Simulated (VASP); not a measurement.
# ZrCu in VASP: a series of runs, part 2 of 2

VASP 6.6.1. The steps go on from the part before.

## 3. Single point, PBEsol

This run uses another cell than the first one, of 16.69 Å³/atom, 0.970 times its volume.

Input file INCAR:

```
SYSTEM = ZrCu
PREC     = Accurate       ! precision mode
ENCUT    = 520            ! plane-wave cutoff, eV
EDIFF    = 1E-6           ! SCF threshold, eV
ISMEAR   = -1             ! smearing method
SIGMA    = 0.1            ! smearing width, eV
LREAL    = .False.        ! projectors in reciprocal space
LASPH    = .True.         ! aspherical terms in the spheres
NELM     = 80             ! most SCF steps
ALGO     = Normal         ! electronic algorithm
ISIF     = 2              ! what is computed and relaxed
LWAVE    = .False.        ! write WAVECAR
LCHARG   = .True.         ! write CHGCAR
GGA      = PS             ! functional
LELF     = .True.         ! ELF
LVHAR    = .True.       
NBANDS   = 18             ! bands
```

Input file KPOINTS:

```
regular mesh
0
Gamma
  11 11 11
  0 0 0
```

Input file POSCAR:

```
ZrCu
1.0
    3.2526600000      0.0000000000      0.0000000000
    0.0000000000      3.2526600000      0.0000000000
    0.0000000000      0.0000000000      3.1550802000
Zr Cu
1 1
Direct
    0.5000000000      0.5000000000      0.5000000000
    0.0000000000      0.0000000000      0.0000000000
```

Potentials or basis: VASP PAW PBE potentials, release 64 (Zr_sv, Cu).

Started as:

```console
cat potpaw_PBE.64/Zr_sv/POTCAR potpaw_PBE.64/Cu/POTCAR > POTCAR
mpirun -np 1 vasp_std > vasp.out
```

OUTCAR:

```text
SYSTEM = ZrCu
   PREC = Accurate
   ENCUT = 520
   EDIFF = 1E-6
   ISMEAR = -1
   LREAL = .False.
   LASPH = .True.
   NELM = 80
   ISIF = 2
   GGA = PS

 ion  position               nearest neighbor table
   1  0.500  0.500  0.500-   2 2.79   2 2.79   2 2.79   2 2.79   2 2.79   2 2.79   2 2.79   2 2.79

   2  0.000  0.000  0.000-   1 2.79   1 2.79   1 2.79   1 2.79   1 2.79   1 2.79   1 2.79   1 2.79

  LATTYP: Found a simple tetragonal cell.
 ALAT       =     3.2526600000
 C/A-ratio  =     0.9700000000

  Lattice vectors:

 A1 = (   3.2526600000,   0.0000000000,   0.0000000000)
 A2 = (   0.0000000000,   3.2526600000,   0.0000000000)
 A3 = (   0.0000000000,   0.0000000000,   3.1550802000)

Analysis of symmetry for initial positions (statically):
=====================================================================
 Subroutine PRICEL returns:
 Original cell was already a primitive cell.

 Routine SETGRP: Setting up the symmetry group for a
 simple tetragonal supercell.

 Subroutine GETGRP returns: Found 16 space group operations
 (whereof 16 operations were pure point group operations)
 out of a pool of 16 trial point group operations.

The static configuration has the point symmetry D_4h.

Analysis of symmetry for dynamics (positions and initial velocities):
=====================================================================
 Subroutine PRICEL returns:
 Original cell was already a primitive cell.

 Routine SETGRP: Setting up the symmetry group for a
 simple tetragonal supercell.

 Subroutine GETGRP returns: Found 16 space group operations
 (whereof 16 operations were pure point group operations)
 out of a pool of 16 trial point group operations.

The dynamic configuration has the point symmetry D_4h.

 Subroutine INISYM returns: Found 16 space group operations
 (whereof 16 operations are pure point group operations),
 and found     1 'primitive' translations

----------------------------------------------------------------------------------------

                                     Primitive cell

  volume of cell :      33.3801

  direct lattice vectors                    reciprocal lattice vectors
     3.252660000  0.000000000  0.000000000     0.307440679  0.000000000  0.000000000
     0.000000000  3.252660000  0.000000000     0.000000000  0.307440679  0.000000000
     0.000000000  0.000000000  3.155080200     0.000000000  0.000000000  0.316949154

  length of vectors
     3.252660000  3.252660000  3.155080200     0.307440679  0.307440679  0.316949154

  position of ions in fractional coordinates (direct lattice)
     0.500000000  0.500000000  0.500000000
     0.000000000  0.000000000  0.000000000

  ion indices of the primitive-cell ions
   primitive index   ion index
                 1           1
                 2           2

----------------------------------------------------------------------------------------

 KPOINTS: regular mesh

Automatic generation of k-mesh.
 Grid dimensions read from file:
 generate k-points for:   11   11   11

 Generating k-lattice:

  Cartesian coordinates                     Fractional coordinates (reciprocal lattice)
     0.027949153  0.000000000  0.000000000     0.090909091  0.000000000  0.000000000
     0.000000000  0.027949153  0.000000000     0.000000000  0.090909091  0.000000000
     0.000000000  0.000000000  0.028813559     0.000000000  0.000000000  0.090909091

  Length of vectors
     0.027949153  0.027949153  0.028813559

  Shift w.r.t. Gamma in fractional coordinates (k-lattice)
     0.000000000  0.000000000  0.000000000

 Subroutine IBZKPT returns following result:
 ===========================================

 Found    126 irreducible k-points:

 Following reciprocal coordinates:
            Coordinates               Weight
  0.000000  0.000000  0.000000      1.000000
  0.090909  0.000000  0.000000      4.000000
  0.181818  0.000000  0.000000      4.000000
  0.272727  0.000000  0.000000      4.000000
  0.363636  0.000000  0.000000      4.000000
  0.454545  0.000000  0.000000      4.000000
[... 16 lines left out ...]
  0.090909  0.000000  0.090909      8.000000
  0.181818  0.000000  0.090909      8.000000
 [... further k-points ...]
   k-points           NKPTS =    126   k-points in BZ     NKDIM =    126   number of bands    NBANDS=     18
   number of dos      NEDOS =    301   number of ions     NIONS =      2
   total plane-waves  NPLWV =  13824
   dimension x,y,z NGX =    24 NGY =   24 NGZ =   24
   dimension x,y,z NGXF=    48 NGYF=   48 NGZF=   48
   ions per type =               1   1
   NGX,Y,Z   is equivalent  to a cutoff of  12.27, 12.27, 12.65 a.u.
   NGXF,Y,Z  is equivalent  to a cutoff of  24.53, 24.53, 25.29 a.u.
 SYSTEM =  ZrCu
   PREC   = accura    normal or accurate (medium, high low for compatibility)
   ISTART =      0    job   : 0-new  1-cont  2-samecut
   ICHARG =      2    charge: 1-file 2-atom 10-const
   ISPIN  =      1    spin polarized calculation?
   LNONCOLLINEAR =      F non collinear calculations
   LSORBIT =      F    spin-orbit coupling
   LASPH  =      T    aspherical Exc in radial PAW
   ENCUT  =  520.0 eV  38.22 Ry    6.18 a.u.   6.05  6.05  5.87*2*pi/ulx,y,z
   NELM   =     80;   NELMIN=  2; NELMDL= -5     # of ELM steps
   EDIFF  = 0.1E-05   stopping-criterion for ELM
   LREAL  =      F    real-space projection
   EDIFFG = 0.1E-04   stopping-criterion for IOM
   NSW    =      0    number of steps for IOM
   IBRION =     -1    ionic relax: 0-MD 1-quasi-New 2-CG
   NFREE  =      0    steps in history (QN), initial steepest desc. (CG)
   ISIF   =      2    stress and relaxation
   ISYM   =      2    0-nonsym 1-usesym 2-fastsym
   POTIM  = 0.5000    time-step for ionic-motion
   TEBEG  =    0.0;   TEEND  =   0.0 temperature during run
   PSTRESS=    0.0 pullay stress
   NELECT =      23.0000    total number of electrons
   NUPDOWN=      -1.0000    fix difference up-down
   EMIN   =  10.00;   EMAX   =-10.00  energy-range for DOS
   EFERMI =   0.00;   METHOD = LEGACY
   ISMEAR =    -1;   SIGMA  =   0.10  broadening in eV -4-tet -1-fermi 0-gaus
   EFERMI_NEDOS =   21; number of points for ismear=-14 and -15
   IALGO  =     38    algorithm
   IMIX   =      4    mixing-type and parameters
     AMIX     =   0.40;   BMIX     =  1.00
     AMIX_MAG =   1.60;   BMIX_MAG =  1.00
  volume/ion in A,a.u.               =      16.69       112.63
  Fermi-wavevector in a.u.,A,eV,Ry     =   1.445955  2.732459 28.446880  2.090787
  Thomas-Fermi vector in A             =   2.564079
   LORBIT       =      0    0 simple, 1 ext, 2 COOP (PROOUT), +10 PAW based schemes
   GGA     = PS    functional components
   LHFCALC =     F    Hartree Fock is set to
   AEXX    =    0.0000 exact exchange contribution
   IVDW    =     0    specifies the selected vdW correction
   LEPSILON=     F    determine dielectric tensor
   LRPA    =     F    only Hartree local field effects (RPA)
 non-spin polarized calculation
  energy-cutoff  :      520.00
  volume of cell :       33.38
 maximum number of plane-waves:       918
   NGX = 13   NGY = 13   NGZ = 11

 number of electron      22.9999996 magnetization

 Free energy of the ion-electron system (eV)
  ---------------------------------------------------
  ext. energy  EPLUGINS =         0.00000000
  ---------------------------------------------------
  free energy    TOTEN  =       -13.64914164 eV

  energy without entropy =      -13.56888534  energy(sigma->0) =      -13.60901349

 E-fermi :   8.9650     XC(G=0): -12.0523

 val. band max:        8.9570443667   @ k =   0.0000   0.0000   0.1818
 cond. band min:       8.9652464150   @ k =   0.4545   0.1818   0.0909
 fundamental gap:      0.0082020483
 Fermi energy:         8.9650343390

 k-point     1 :       0.0000    0.0000    0.0000
  band No.  band energies     occupation
      1     -39.6730      2.00000
      2     -17.5290      2.00000
      3     -17.5290      2.00000
      4     -17.4436      2.00000
      5       1.6090      2.00000
      6       4.6537      2.00000
[... 10 lines left out ...]
     17      15.7496      0.00000
     18      16.5519      0.00000

 k-point     2 :       0.0909    0.0000    0.0000
  band No.  band energies     occupation
      1     -39.6697      2.00000
      2     -17.5703      2.00000
      3     -17.5258      2.00000
      4     -17.4405      2.00000
      5       1.7652      2.00000
      6       4.7138      2.00000
[... 10 lines left out ...]
     17      16.3683      0.00000
     18      17.0873      0.00000
[... 442 lines left out ...]
 k-point    24 :       0.1818    0.0000    0.0909
  band No.  band energies     occupation
      1     -39.6561      2.00000
      2     -17.6742      2.00000
      3     -17.5123      2.00000
      4     -17.4841      2.00000
      5       2.3654      2.00000
      6       4.8959      2.00000
[... 10 lines left out ...]
     17      17.6109      0.00000
     18      18.0113      0.00000

 [... further k-points ...]
[... 5 lines left out ...]
  --------------------------------------------------------------------------------------
  -------------------------------------------------------------------------------------
  Total        0.1481363      0.1481363      0.3041821      0.0000000      0.0000000      0.0000000
  in kB        7.1102411      7.1102411     14.6001216      0.0000000      0.0000000      0.0000000
  external PRESSURE =       9.6068679 kB  Pullay stress =       0.0000000 kB

 VOLUME and BASIS-vectors are now :
 -----------------------------------------------------------------------------
  energy-cutoff  :      520.00
  volume of cell :       33.38
      direct lattice vectors                 reciprocal lattice vectors
     3.252660000  0.000000000  0.000000000     0.307440679  0.000000000  0.000000000
     0.000000000  3.252660000  0.000000000     0.000000000  0.307440679  0.000000000
     0.000000000  0.000000000  3.155080200     0.000000000  0.000000000  0.316949154

 POSITION                                       TOTAL-FORCE (eV/Angst)
 -----------------------------------------------------------------------------------
      1.62633      1.62633      1.57754         0.000000      0.000000      0.000000
      0.00000      0.00000      0.00000         0.000000      0.000000      0.000000
 -----------------------------------------------------------------------------------
    total drift:                                0.000000      0.000000     -0.000000

  FREE ENERGIE OF THE ION-ELECTRON SYSTEM (eV)
  ---------------------------------------------------
  free  energy   TOTEN  =       -13.6491416403 eV

  energy  without entropy=      -13.5688853428  energy(sigma->0) =      -13.60901349
```

It took 44 s on 1 thread of Intel Xeon 6975P-C, shared host; peak memory 0.2 GiB.

Results:

```yaml
Free_energy: -13.6491 eV
Pressure: 1.0 GPa
```

Levels at points of the mesh, in eV from the Fermi level:
| k point | band 9 | band 10 | band 11 | band 12 | band 13 | band 14 | band 15 | band 16 |
| --- | --- | --- | --- | --- | --- | --- | --- | --- |
| (0.00, 0.00, 0.00) | -3.12 | -3.12 | -0.18 | -0.05 | 4.03 | 4.21 | 4.21 | 6.78 |

Caveat: the PAW data sets were made with another functional, which shifts forces and pressure a little.
